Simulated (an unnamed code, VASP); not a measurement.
# FeGe: VASP beside the unnamed code

Wanted: the spread between two codes on one cell, functional and k mesh. The cell is taken from a series of VASP runs on this material, whose earlier steps may have relaxed, scaled or displaced it; both programs get it as it stands.

Calculated with the unnamed code; plane waves, with VASP 6.6.1 beside it; zone-centre phonons at LDA, DFT+U.

**1. The structure**

The structure is hexagonal, space group P6/mmm (No. 191). The conventional cell has a = 5.009 Å, b = 5.009 Å, c = 4.140 Å, α = 90.00°, β = 90.00°, γ = 120.00°. Nearest to Ge lie 6 Fe at 2.52 Å. Nearest to Ge lie 6 Fe at 2.50 Å. Nearest to Fe lie 4 Fe at 2.50 Å and 6 Ge at 2.50 to 2.52 Å. Farther neighbours are not listed.

**2. The unnamed code: zone-centre phonons, LDA, DFT+U**

The unnamed code runs on its default PAW (the set named soft_2) files.

Second derivatives magnify differences that forces hide, and they need a tight electronic threshold.

input.yaml

```yaml
crystal:
  lattice:
    - [5.0093881021, 0.0, 0.0]
    - [-2.5046940511, 4.3382573538, 0.0]
    - [0.0, 0.0, 4.1396912503]
  atoms:
    - { symbol: Ge, position: [0.6666666667, 0.3333333333, 0.5] }
    - { symbol: Ge, position: [0.3333333333, 0.6666666667, 0.5] }
    - { symbol: Ge, position: [0.0, 0.0, 0.0] }
    - { symbol: Fe, position: [0.0, 0.5, 0.0], spin: 3.0 }
    - { symbol: Fe, position: [0.5, 0.5, 0.0], spin: 3.0 }
    - { symbol: Fe, position: [0.5, 0.0, 0.0], spin: 3.0 }
hamiltonian:
  xc: lda
  pseudopotentials: { kind: paw }
  hubbard: { sites: [{ species: Fe, l: d, u_eff: 5.3 }] }
magnetization:
  spin_polarized: true
kpoints:
  mp_grid: { grid: [8, 8, 10] }
scf:
  occupations: { method: methfessel_paxton, width: 0.15 }
phonons:
  method: dfpt
  qpoints: [[0, 0, 0]]
```

Command:

```sh
$ dft run input.yaml --threads 4 --pin off --max-ram 9216MiB --backend cpu --events-out ev --progress --plain --runs-dir out
```

Numbers of over 12 decimals in the logs are rounded to 6 here.

The log of the run:

```text
Ge: projections on atomic orbitals take those of the free atom [Ar] 3d10 4s2 4p2, of charge +0.00 (hamiltonian.pseudopotentials.projection_atoms); the dataset's partial waves leave at most 1.2e-6 of an orbital's norm unspanned inside its sphere
Fe: projections on atomic orbitals take those of the free atom [Ne] 3s2 3p6 3d6 4s2, of charge +0.00 (hamiltonian.pseudopotentials.projection_atoms); the dataset's partial waves leave at most 1.1e-6 of an orbital's norm unspanned inside its sphere
Engine: dft, aarch64-unknown-linux-gnu
Pseudopotentials: kind: paw
Pseudopotential: Ge, paw, valence charge 14, recommended cutoff 420 eV (normal), Ge.paw
Pseudopotential: Fe, paw, valence charge 16, recommended cutoff 420 eV (normal), Fe.paw
Functional definition: SPW92
  exchange = slater_x
  correlation = pw_c
Crystal: 6 atoms, lattice volume = 89.964 Å³
Basis set: ecut = 420 eV, 1747 PW (Γ), exchange–correlation on 72×72×60 points (8 copies of the dense FFT grid, shifted against one another)
Bands: 60, of which v1, the nominal top of the filled ones, is band 45 counted from 1 (44 counted from 0)
Symmetry: 24 space group operations
Space group: P6/mmm (ITA 191), of the structure as read, at distance tolerance 4.5e-5 Å
Magnetic group: BNS 191.233 (UNI 1463), of the structure as read, at distance tolerance 4.5e-5 Å
k-points: 60 of 640
Non-local potential: Ge, projectors of the file, l = 0: 2, l = 1: 2, l = 2: 3, l = 3: 1
Non-local potential: Fe, projectors of the file, l = 0: 3, l = 1: 2, l = 2: 3, l = 3: 1
PAW form: soft (Blöchl's): semilocal exchange-correlation on the pseudo side does not see the compensation charge
PAW frozen core: Ge, regenerated for the run's functional, and the local potential with it (the file was generated under x = pbe(κ = 0.804, μ = 0.219515), c = pbe(β = 0.066725))
PAW frozen core: Fe, regenerated for the run's functional, and the local potential with it (the file was generated under x = pbe(κ = 0.804, μ = 0.219515), c = pbe(β = 0.066725))
PAW one-centre angular grid: Ge, 590 points (default); XC on 64 Gauss nodes
PAW one-centre angular grid: Fe, 590 points (default); XC on 64 Gauss nodes
Initial density: superposition of atomic densities (chi_scale 0.1, normalization cell)
Starting moments: Σ|m| = 9 μB on 3 of 6 sites
Initial wavefunctions: pseudopotential atomic-orbital guess
Functional: x = slater, c = lda
SCF 1 converged in 26 iterations: F = -25896.879371 eV  dr2 = 8.40e-9
  greatest PAW one-centre occupation: 1.005 electrons in one spin orbital (limit 2), on the Fe atom at site 4 (counted from 0), in its partial waves of l = 1
Initial density: read from a saved state, or passed on in memory by an earlier SCF of this step, an earlier step, the calling program or the single point that the run made first
Starting moments: Σ|m| = 9 μB on 3 of 6 sites; this step starts from the density that it was given
Initial wavefunctions: those read from a saved state, or passed on in memory by an earlier step or the calling program
SCF 2 converged in 4 iterations: F = -25896.918860 eV  dr2 = 2.34e-6
  greatest PAW one-centre occupation: 1.005 electrons in one spin orbital (limit 2), on the Fe atom at site 5 (counted from 0), in its partial waves of l = 1
Symmetry: 12 space group operations
k-points: 72 of 640
k-points: 324 of 640 (irreducible under 1 space group operation, time reversal used)
Stability of the state it starts from, as read at its close in the collinear treatment: not read, because cold or Methfessel-Paxton smearing, or corrected tetrahedra, fill the levels in a way that the test cannot read (fill_not_monotonic); its run was given moments
iter 1 solved again at ethr=6.99e-8 eV; its pass at ethr=3.10e-3 eV (dr2=6.29e-5 eV) is discarded
SCF iter   1: F=—  HF=-25896.879372 eV  |F-HF|=—  |Δ(HF+E_count)|=         —  Δρ=2.86e-6 (↑9.92e-7 ↓2.86e-6)  dr2=7.99e-9  dr2_m=1.38e-9  M=8.093 μB ∫|m|=8.923 μB  β_m=0.30  ethr=6.99e-8  ⟨swp⟩=3.9  Hψ=224240  notcnv=0
eigensolver tolerance schedule: the retry pair's looser diagonalisation over-reported the residual by 7878.09 of it (diagonalisation noise at 0.22 of the residual, at the tolerance the schedule requests for it); recorded, not acted on — ethr = c·dr2/N_el stays at c = 1.0e-1
preconditioner: auto → Kerker (q_TF=auto, 2.728 Å⁻¹)  [metal: Δε(μ)=0.022 eV  Ē_g=18.598 eV  σ=0.150 eV  W_gap=0.12  n_scr=26 (ndim 8)  ℏωp=31.8 eV  f_vac=0.023  D(μ)=2.80/eV (n_scr^D=20)]
spin=Collinear: Kerker preconditioning applied to the charge; magnetization (m = ρ↑ − ρ↓) channel mixes plain (no charge-response kernel on spin).
SCF iter   2: F=—  HF=-25896.879371 eV  |F-HF|=—  |Δ(HF+E_count)|=   4.42e-7  S|Δr|=    0.00e0  Δρ=2.16e-6 (↑4.92e-7 ↓2.16e-6)  dr2=2.61e-9  dr2_m=9.81e-10  M=8.093 μB ∫|m|=8.923 μB  β_m=0.65  ethr=8.87e-12  ⟨swp⟩=3.0  Hψ=76959  notcnv=0
SCF iter   3: F=—  HF=-25896.879371 eV  |F-HF|=—  |Δ(HF+E_count)|=   5.79e-9  S|Δr|=    0.00e0  Δρ=1.45e-6 (↑7.29e-7 ↓1.45e-6)  dr2=2.12e-9  dr2_m=3.57e-10  M=8.093 μB ∫|m|=8.923 μB  β_m=0.71  ethr=2.90e-12  ⟨swp⟩=2.5  Hψ=67957  notcnv=0
SCF iter   4: F=—  HF=-25896.879371 eV  |F-HF|=—  |Δ(HF+E_count)|=   3.23e-9  S|Δr|=    0.00e0  Δρ=9.80e-7 (↑4.36e-7 ↓9.80e-7)  dr2=1.21e-9  dr2_m=9.61e-11  M=8.093 μB ∫|m|=8.922 μB  β_m=0.85  ethr=2.36e-12  ⟨swp⟩=2.0  Hψ=66459  notcnv=0
SCF iter   5: F=—  HF=-25896.879371 eV  |F-HF|=—  |Δ(HF+E_count)|=  3.24e-10  S|Δr|=    0.00e0  Δρ=3.21e-7 (↑3.21e-7 ↓3.01e-7)  dr2=1.91e-10  dr2_m=1.01e-11  M=8.093 μB ∫|m|=8.922 μB  β_m=0.79  ethr=1.34e-12  ⟨swp⟩=2.9  Hψ=68806  notcnv=0
SCF iter   6: F=—  HF=-25896.879371 eV  |F-HF|=—  |Δ(HF+E_count)|=  4.00e-11  S|Δr|=    0.00e0  Δρ=1.10e-7 (↑1.10e-7 ↓1.02e-7)  dr2=9.74e-12  dr2_m=3.61e-12  M=8.093 μB ∫|m|=8.922 μB  β_m=0.78  ethr=1.00e-12  ⟨swp⟩=4.2  Hψ=162355  notcnv=0
SCF iter   7: F=—  HF=-25896.879371 eV  |F-HF|=—  |Δ(HF+E_count)|=  7.28e-12  S|Δr|=    0.00e0  Δρ=8.93e-8 (↑8.93e-8 ↓7.29e-8)  dr2=1.49e-11  dr2_m=5.05e-13  M=8.093 μB ∫|m|=8.922 μB  β_m=0.89  ethr=1.00e-12  ⟨swp⟩=5.0  Hψ=135608  notcnv=0
SCF iter   8: F=-25896.879371 eV  HF=-25896.879371 eV  |F-HF|=3.64e-12  |Δ(HF+E_count)|=  7.28e-12  S|Δr|=    0.00e0  Δρ=9.93e-9 (↑7.08e-9 ↓9.93e-9)  dr2=9.06e-14  dr2_m=2.98e-14  M=8.093 μB ∫|m|=8.922 μB  ethr=1.00e-12  ⟨swp⟩=4.0  Hψ=143827  notcnv=0
SCF 3 converged in 8 iterations: F = -25896.879371 eV  dr2 = 9.06e-14
this state was not tested for a lower state beside it, because cold or Methfessel-Paxton smearing, or corrected tetrahedra, fill the levels in a way that the test cannot read (fill_not_monotonic; see scf.lower_state_search)
DFPT response loops at Γ: preconditioner auto → Kerker (q_TF=auto, 2.728 Å⁻¹) (partly filled bands, converged f_vac=0.023); β = 1.00, the filter's whole step (`scf.mixing.beta` (0.30) is not read by the response loops under this deck's `scf.mixing.preconditioner`; to damp them name `kerker` or `kerker_dos`, under which they read `scf.mixing.beta`, and type it under 1.00, their step now; both keys bind the ground state too); Broyden in place of MSR1
SCF converged after 8 iterations
Magnetization: 8.0932 μB (49.0466 up, 40.9534 down)
Absolute magnetization: 8.9291 μB (∫|ρ↑−ρ↓|, with the PAW one-centre terms)
Spin contamination: 0.5770 ħ² per cell (⟨S²⟩ above its minimum at these occupations)
Per-site moments (μB) at R_I (Å): [(-0.045263, 1.041546), (-0.045263, 1.041546), (-0.116987, 1.033186), (2.771939, 1.033186), (2.771939, 1.033186), (2.771939, 1.033186)]
Free energy (F): -25896.879371 eV
Harris-Foulkes:  -25896.879371 eV  (|F-HF|=3.64e-12)
Internal energy: -25896.876363 eV  (E = F + TS)
E sigma→0 (E₀):  -25896.878619 eV
Entropy (-TS):   -0.003008 eV (-0.501 meV/atom)
Fermi energy:    14.012848 eV
--- Per-component energies (eV) ---
  E_band       = -1134.302739
  E_kinetic    = 1391.179448
  E_local      = -14469.946203  (includes V_loc(G=0)·N_el)
  E_nonlocal   = 1947.914791
  E_hartree    = 6270.549304
  E_xc         = -577.544870
  E_vxc        = -650.843527  (∫ρ·V_xc dr)
  E_hubbard    = 7.894890  (on-site DFT+U / exact-exchange correction)
  E_vhub       = -38.046963  (the Hubbard potential's part of the band-sum identity)
  E_paw        = -9747.816144  (= ΣΔE_a)
  E_vpaw       = -1855.661912  (= ΣTr[D̂ρ^β])
  E_aug_tail   = 0.003036  (compensation charges beyond the density's cutoff)
  E_ewald      = -10726.040201
  E_core_change = 6.929586  (= ΣΔE_core)
  E_smearing   = -0.003008  (= −TS)
  E_closure    = 0.000000  (closes the sum)
  Σ components = -25896.879371   (vs F -25896.879371, Δ=0.00e0)
--- Band table (eV; the first three rows and the last of 648) ---
  k-point 0 ↑: bands = [... 41 lower, 9.6113, 9.6113, 10.5332, 10.8532, 10.8532, 10.9784, 11.6357, 13.4152, ... 11 higher]
  k-point 1 ↑: bands = [... 41 lower, 9.6036, 9.6036, 10.0315, 10.9462, 10.9462, 10.9784, 11.9772, 13.2784, ... 11 higher]
  k-point 2 ↑: bands = [... 41 lower, 9.4788, 9.5848, 9.5848, 10.9785, 11.1917, 11.1917, 12.3947, 12.8839, ... 11 higher]
  k-point 323 ↓: bands = [... 41 lower, 14.5098, 14.7924, 14.7996, 14.9387, 15.8065, 16.0054, 16.6306, 16.6640, ... 11 higher]
Occupation matrices written to <dir>
--- Phonons (Γ-DFPT): 6 representative perturbations + reference, on 324 of 640 k-points (Σ response iterations 54) ---
  k mesh reduced under 1 symmetry operation, with k and −k counted as one. Each operation leaves every solved perturbation unchanged. A smaller set is not considered because the run has a Hubbard term
  ASR residual: 8.288e-5 → 0.000e0 eV/Å²; symmetrization residual: 3.475e-5 eV/Å²
  ASR residual per site (eV/Å²): 3.98e-5 3.98e-5 1.26e-5 8.29e-5 8.29e-5 8.29e-5
  Γ frequencies (cm⁻¹): 0.00 0.00 0.00 64.60 118.68 118.68 135.75 135.75 188.28 188.28 197.00 203.86 203.86 230.34 310.16 321.61 321.61 331.75
  non-analytic LO–TO correction: not included (Born effective charges unavailable; polar crystals: no LO–TO splitting at Γ)
--- Phonons (arbitrary-q DFPT): 1 explicit q-point ---
  q = [0, 0, 0] (of the zone-centre solve; hermiticity 5.33e-6, symmetrization 7.37e-7): -0.00 -0.00 0.00 64.60 118.68 118.68 135.75 135.75 188.28 188.28 197.00 203.86 203.86 230.34 310.16 321.61 321.61 331.75
  sum rule: each row above includes the acoustic sum rule's correction from the zone centre's row sums; it moved no ω² by more than (0.64 cm⁻¹)²
```

Run time: 32 min. Hardware: 4 threads of Arm Neoverse V1, shared host; peak memory 6.9 GiB; 2 h of CPU time.

Reading the cycles: dr2 is the Hartree energy of the density residual (eV), the measure of convergence; HF is the Harris–Foulkes estimate of the energy, which meets the free energy F at convergence.

(Part 1 of 2 ends here.)

[Lines on the potential files, build, host, timing and source positions are cut from VASP's logs without a mark.]

[Logs are printed without paths, hosts, clocks, repeated set-up lines and the standing remarks that a program may print on its own settings, such as how far it seeks lower states.]

[Hosts, paths, dates, database ids (printed as entryN), source tags and the programs' standing remarks are cut or masked in the printed files.]
